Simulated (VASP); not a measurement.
# SnClF (P2_1/m) in VASP: single point with PBEsol

Aim: the single point of SnClF with PBEsol.

All numbers are computed with VASP 6.6.1; they aren't measurements. Logs are shortened: lines on timing, memory, paths and dates and some standing lists are left out, and cuts for length are marked.

**1. The cell of the first run**

It takes space group P2_1/m (No. 11, monoclinic). The conventional cell has a = 3.972 Å, b = 3.971 Å, c = 7.243 Å, α = 90.00°, β = 92.01°, γ = 90.00°. Within 3.3 Å of Sn (site symmetry m) lie 4 F at 2.43 to 2.52 Å and 5 Cl at 2.97 to 3.24 Å. Cl (site symmetry m) has 6 Sn at 2.97 to 4.00 Å and 4 F at 3.16 to 3.27 Å and 8 Cl at 3.52 to 3.97 Å within 4.1 Å. Within 3.3 Å of F (site symmetry m) lie 4 Sn at 2.43 to 2.52 Å and 4 F at 2.81 Å and 4 Cl at 3.16 to 3.27 Å.

**2. Single point, PBEsol (strain +0.0350 x Voigt [0, 0, 0, 0, 1, 0])**

INCAR reads:

```
PREC = Accurate
ENCUT = 520
EDIFF = 1E-6
ISMEAR = 0
SIGMA = 0.05
LREAL = False
LASPH = True
NELM = 100
ALGO = Normal
ISIF = 2
LWAVE = False
LCHARG = False
GGA = PS
NBANDS = 37
```

KPOINTS reads:

```
Automatic mesh
0
Gamma
  8 8 4
```

POSCAR reads:

```
SnClF
1.0
    3.9712586655      0.0000000000      0.0694970266
    0.0000000000      3.9712586655      0.0000000000
    0.1267350313      0.0000000000      7.2420017858
Sn Cl F
2 2 2
Direct
    0.0000000000      0.5000000000      0.7959391445
    0.5000000000      0.0000000000      0.2040608555
    0.5000000000      0.0000000000      0.6512405411
    0.0000000000      0.5000000000      0.3487594589
    0.5000000000      0.5000000000      0.0000000000
    0.0000000000      0.0000000000      0.0000000000
```

Potentials or basis: VASP PAW PBE potentials, release 64 (Sn_d, Cl, F).

The run is started by

```sh
cat potpaw_PBE.64/Sn_d/POTCAR potpaw_PBE.64/Cl/POTCAR potpaw_PBE.64/F/POTCAR > POTCAR
mpirun -np 1 vasp_std > vasp.out
```

OUTCAR:

```text
PREC = Accurate
   ENCUT = 520
   EDIFF = 1E-6
   ISMEAR = 0
   LREAL = False
   LASPH = True
   NELM = 100
   ISIF = 2
   GGA = PS

 ion  position               nearest neighbor table
   1  0.000  0.500  0.796-   5 2.43   6 2.48   6 2.48   5 2.52   3 2.97   3 2.97   3 3.02   3 3.02

   2  0.500  0.000  0.204-   6 2.43   5 2.48   5 2.48   6 2.52   4 2.97   4 2.97   4 3.02   4 3.02

   3  0.500  0.000  0.651-   1 2.97   1 2.97   1 3.02   1 3.02
   4  0.000  0.500  0.349-   2 2.97   2 2.97   2 3.02   2 3.02
   5  0.500  0.500  0.000-   1 2.43   2 2.48   2 2.48   1 2.52
   6  0.000  0.000  0.000-   2 2.43   1 2.48   1 2.48   2 2.52

  LATTYP: Found a simple monoclinic cell.
 ALAT       =     3.9718667179
 B/A-ratio  =     0.9998469102
 C/A-ratio  =     1.8236036471
 COS(beta)  =    -0.0349892845

  Lattice vectors:

 A1 = (   3.9712586655,   0.0000000000,   0.0694970266)
 A2 = (   0.0000000000,  -3.9712586655,   0.0000000000)
 A3 = (  -0.1267350313,   0.0000000000,  -7.2420017858)

Analysis of symmetry for initial positions (statically):
=====================================================================
 Subroutine PRICEL returns:
 Original cell was already a primitive cell.

 Routine SETGRP: Setting up the symmetry group for a
 simple monoclinic supercell.

 Subroutine GETGRP returns: Found  4 space group operations
 (whereof  2 operations were pure point group operations)
 out of a pool of  4 trial point group operations.

The static configuration has the point symmetry C_1h.
 The point group associated with its full space group is C_2h.

Analysis of symmetry for dynamics (positions and initial velocities):
=====================================================================
 Subroutine PRICEL returns:
 Original cell was already a primitive cell.

 Routine SETGRP: Setting up the symmetry group for a
 simple monoclinic supercell.

 Subroutine GETGRP returns: Found  4 space group operations
 (whereof  2 operations were pure point group operations)
 out of a pool of  4 trial point group operations.

The dynamic configuration has the point symmetry C_1h.
 The point group associated with its full space group is C_2h.

 Subroutine INISYM returns: Found  4 space group operations
 (whereof  2 operations are pure point group operations),
 and found     1 'primitive' translations

----------------------------------------------------------------------------------------

                                     Primitive cell

  volume of cell :     114.1779

  direct lattice vectors                    reciprocal lattice vectors
     3.971258666  0.000000000  0.069497027     0.251886474  0.000000000 -0.004408013
     0.000000000  3.971258666  0.000000000     0.000000000  0.251809334  0.000000000
     0.126735031  0.000000000  7.242001786    -0.002417199  0.000000000  0.138125669

  length of vectors
     3.971866718  3.971258666  7.243110632     0.251925041  0.251809334  0.138146818

  position of ions in fractional coordinates (direct lattice)
     0.000000000  0.500000000  0.795939144
     0.500000000  0.000000000  0.204060856
     0.500000000  0.000000000  0.651240541
     0.000000000  0.500000000  0.348759459
     0.500000000  0.500000000  0.000000000
     0.000000000  0.000000000  0.000000000

  ion indices of the primitive-cell ions
   primitive index   ion index
                 1           1
                 2           2
                 3           3
                 4           4
                 5           5
                 6           6

----------------------------------------------------------------------------------------

 KPOINTS: Automatic mesh

Automatic generation of k-mesh.
 Grid dimensions read from file:
 generate k-points for:    8    8    4

 Generating k-lattice:

  Cartesian coordinates                     Fractional coordinates (reciprocal lattice)
     0.031485809  0.000000000 -0.000551002     0.125000000  0.000000000  0.000000000
     0.000000000  0.031476167  0.000000000     0.000000000  0.125000000  0.000000000
    -0.000604300  0.000000000  0.034531417     0.000000000  0.000000000  0.250000000

  Length of vectors
     0.031490630  0.031476167  0.034536705

  Shift w.r.t. Gamma in fractional coordinates (k-lattice)
     0.000000000  0.000000000  0.000000000

 Subroutine IBZKPT returns following result:
 ===========================================

 Found     90 irreducible k-points:

 Following reciprocal coordinates:
            Coordinates               Weight
  0.000000  0.000000  0.000000      1.000000
  0.125000  0.000000  0.000000      2.000000
  0.250000  0.000000  0.000000      2.000000
  0.375000  0.000000 -0.000000      2.000000
  0.500000  0.000000  0.000000      1.000000
  0.000000  0.125000  0.000000      2.000000
[... 16 lines left out ...]
  0.250000  0.500000  0.000000      2.000000
  0.375000  0.500000 -0.000000      2.000000
 [... further k-points ...]
   k-points           NKPTS =     90   k-points in BZ     NKDIM =     90   number of bands    NBANDS=     37
   number of dos      NEDOS =    301   number of ions     NIONS =      6
   total plane-waves  NPLWV =  48600
   dimension x,y,z NGX =    30 NGY =   30 NGZ =   54
   dimension x,y,z NGXF=    60 NGYF=   60 NGZF=  108
   ions per type =               2   2   2
   NGX,Y,Z   is equivalent  to a cutoff of  12.56, 12.56, 12.39 a.u.
   NGXF,Y,Z  is equivalent  to a cutoff of  25.11, 25.12, 24.79 a.u.
 SYSTEM =  unknown system
   PREC   = accura    normal or accurate (medium, high low for compatibility)
   ISTART =      0    job   : 0-new  1-cont  2-samecut
   ICHARG =      2    charge: 1-file 2-atom 10-const
   ISPIN  =      1    spin polarized calculation?
   LNONCOLLINEAR =      F non collinear calculations
   LSORBIT =      F    spin-orbit coupling
   LASPH  =      T    aspherical Exc in radial PAW
   ENCUT  =  520.0 eV  38.22 Ry    6.18 a.u.   7.39  7.38 13.47*2*pi/ulx,y,z
   NELM   =    100;   NELMIN=  2; NELMDL= -5     # of ELM steps
   EDIFF  = 0.1E-05   stopping-criterion for ELM
   LREAL  =      F    real-space projection
   EDIFFG = 0.1E-04   stopping-criterion for IOM
   NSW    =      0    number of steps for IOM
   IBRION =     -1    ionic relax: 0-MD 1-quasi-New 2-CG
   NFREE  =      0    steps in history (QN), initial steepest desc. (CG)
   ISIF   =      2    stress and relaxation
   ISYM   =      2    0-nonsym 1-usesym 2-fastsym
   POTIM  = 0.5000    time-step for ionic-motion
   TEBEG  =    0.0;   TEEND  =   0.0 temperature during run
   PSTRESS=    0.0 pullay stress
   NELECT =      56.0000    total number of electrons
   NUPDOWN=      -1.0000    fix difference up-down
   EMIN   =  10.00;   EMAX   =-10.00  energy-range for DOS
   EFERMI =   0.00;   METHOD = LEGACY
   ISMEAR =     0;   SIGMA  =   0.05  broadening in eV -4-tet -1-fermi 0-gaus
   EFERMI_NEDOS =   21; number of points for ismear=-14 and -15
   IALGO  =     38    algorithm
   IMIX   =      4    mixing-type and parameters
     AMIX     =   0.40;   BMIX     =  1.00
     AMIX_MAG =   1.60;   BMIX_MAG =  1.00
  volume/ion in A,a.u.               =      19.03       128.42
  Fermi-wavevector in a.u.,A,eV,Ry     =   1.291051  2.439733 22.678376  1.666814
  Thomas-Fermi vector in A             =   2.422845
   LORBIT       =      0    0 simple, 1 ext, 2 COOP (PROOUT), +10 PAW based schemes
   GGA     = PS    functional components
   LHFCALC =     F    Hartree Fock is set to
   AEXX    =    0.0000 exact exchange contribution
   IVDW    =     0    specifies the selected vdW correction
   LEPSILON=     F    determine dielectric tensor
   LRPA    =     F    only Hartree local field effects (RPA)
 non-spin polarized calculation
 Gauss-broadening in eV      SIGMA  =   0.05
  energy-cutoff  :      520.00
  volume of cell :      114.18
 maximum number of plane-waves:      3106
 NGX is ok and might be reduce to    30
   NGX = 15   NGY = 15   NGZ = 27

 number of electron      55.9999983 magnetization

 Free energy of the ion-electron system (eV)
  ---------------------------------------------------
  ext. energy  EPLUGINS =         0.00000000
  ---------------------------------------------------
  free energy    TOTEN  =       -26.14953415 eV

  energy without entropy =      -26.14953415  energy(sigma->0) =      -26.14953415

 E-fermi :   4.4332     XC(G=0): -10.1062

 val. band max:        4.1350199806   @ k =   0.0000   0.3750   0.5000
 cond. band min:       6.4294922713   @ k =   0.0000   0.0000   0.5000
 fundamental gap:      2.2944722907
 Fermi energy:         4.4331876378

 k-point     1 :       0.0000    0.0000    0.0000
  band No.  band energies     occupation
      1     -18.6907      2.00000
      2     -18.2121      2.00000
      3     -16.2539      2.00000
      4     -16.2493      2.00000
      5     -16.2419      2.00000
      6     -16.2409      2.00000
[... 29 lines left out ...]
     36      12.5185      0.00000
     37      13.3989      0.00000

 k-point     2 :       0.1250    0.0000    0.0000
  band No.  band energies     occupation
      1     -18.6732      2.00000
      2     -18.2317      2.00000
      3     -16.2512      2.00000
      4     -16.2480      2.00000
      5     -16.2411      2.00000
      6     -16.2407      2.00000
[... 29 lines left out ...]
     36      12.9076      0.00000
     37      13.3727      0.00000

 k-point     3 :       0.2500    0.0000    0.0000
  band No.  band energies     occupation
      1     -18.6233      2.00000
      2     -18.2871      2.00000
      3     -16.2498      2.00000
      4     -16.2456      2.00000
      5     -16.2392      2.00000
      6     -16.2356      2.00000
[... 29 lines left out ...]
     36      13.2080      0.00000
     37      13.7842      0.00000
[... 761 lines left out ...]
 k-point    23 :       0.2500    0.5000    0.0000
  band No.  band energies     occupation
      1     -18.4615      2.00000
      2     -18.4615      2.00000
      3     -16.2404      2.00000
      4     -16.2404      2.00000
      5     -16.2309      2.00000
      6     -16.2309      2.00000
[... 29 lines left out ...]
     36      12.8878      0.00000
     37      13.9045      0.00000

 k-point    24 :       0.3750    0.5000   -0.0000
  band No.  band energies     occupation
      1     -18.4632      2.00000
      2     -18.4632      2.00000
      3     -16.2456      2.00000
      4     -16.2456      2.00000
      5     -16.2283      2.00000
      6     -16.2283      2.00000
[... 29 lines left out ...]
     36      13.1598      0.00000
     37      14.1032      0.00000

 [... further k-points ...]

------------------------ aborting loop because EDIFF is reached ----------------------------------------

  FORCE on cell =-STRESS in cart. coord.  units (eV):
  Direction    XX          YY          ZZ          XY          YZ          ZX
  --------------------------------------------------------------------------------------
  -------------------------------------------------------------------------------------
  Total       -0.0006219     -0.0296892     -0.0102551      0.0000000      0.0000000     -0.6586224
  in kB       -0.0087269     -0.4166072     -0.1439020      0.0000000      0.0000000     -9.2419817
  external PRESSURE =      -0.1897454 kB  Pullay stress =       0.0000000 kB

 VOLUME and BASIS-vectors are now :
 -----------------------------------------------------------------------------
  energy-cutoff  :      520.00
  volume of cell :      114.18
      direct lattice vectors                 reciprocal lattice vectors
     3.971258666  0.000000000  0.069497027     0.251886474  0.000000000 -0.004408013
     0.000000000  3.971258666  0.000000000     0.000000000  0.251809334  0.000000000
     0.126735031  0.000000000  7.242001786    -0.002417199  0.000000000  0.138125669

 POSITION                                       TOTAL-FORCE (eV/Angst)
 -----------------------------------------------------------------------------------
      0.10087      1.98563      5.76419         0.027022      0.000000     -0.036673
      2.01149      0.00000      1.51256        -0.027022      0.000000      0.036673
      2.06816      0.00000      4.75103         0.052954      0.000000     -0.008157
      0.04420      1.98563      2.52572        -0.052954      0.000000      0.008157
      1.98563      1.98563      0.03475         0.007349      0.000000      0.004056
      0.00000      0.00000      0.00000        -0.007349      0.000000     -0.004056
 -----------------------------------------------------------------------------------
    total drift:                                0.000000      0.000000      0.000000

  FREE ENERGIE OF THE ION-ELECTRON SYSTEM (eV)
  ---------------------------------------------------
  free  energy   TOTEN  =       -26.1495341515 eV

  energy  without entropy=      -26.1495341515  energy(sigma->0) =      -26.14953415
```

Wall time 3.9 min (1 thread of Intel Xeon Platinum 8488C (Sapphire Rapids), shared host); peak memory 0.42 GiB.

What came out:

| Property | Result |
| --- | --- |
| Free energy | -26.1495 eV |
| Pressure | 0.0 GPa |
| Largest force | 0.054 eV/Å |
| Band gap on the k mesh | 2.29 eV (least direct gap 2.71 eV) |

Forces on the atoms (eV/Å):
```
Sn   0.027  0.000 -0.037
Sn  -0.027  0.000  0.037
Cl   0.053  0.000 -0.008
Cl  -0.053  0.000  0.008
F    0.007  0.000  0.004
F   -0.007  0.000 -0.004
```

Caveat: the cell differs from its parent crystal (strain +0.0350 x Voigt [0, 0, 0, 0, 1, 0]); the PAW data sets were made with another functional, which shifts forces and pressure a little; spin-orbit coupling is left out, which moves the levels of the heavy elements.
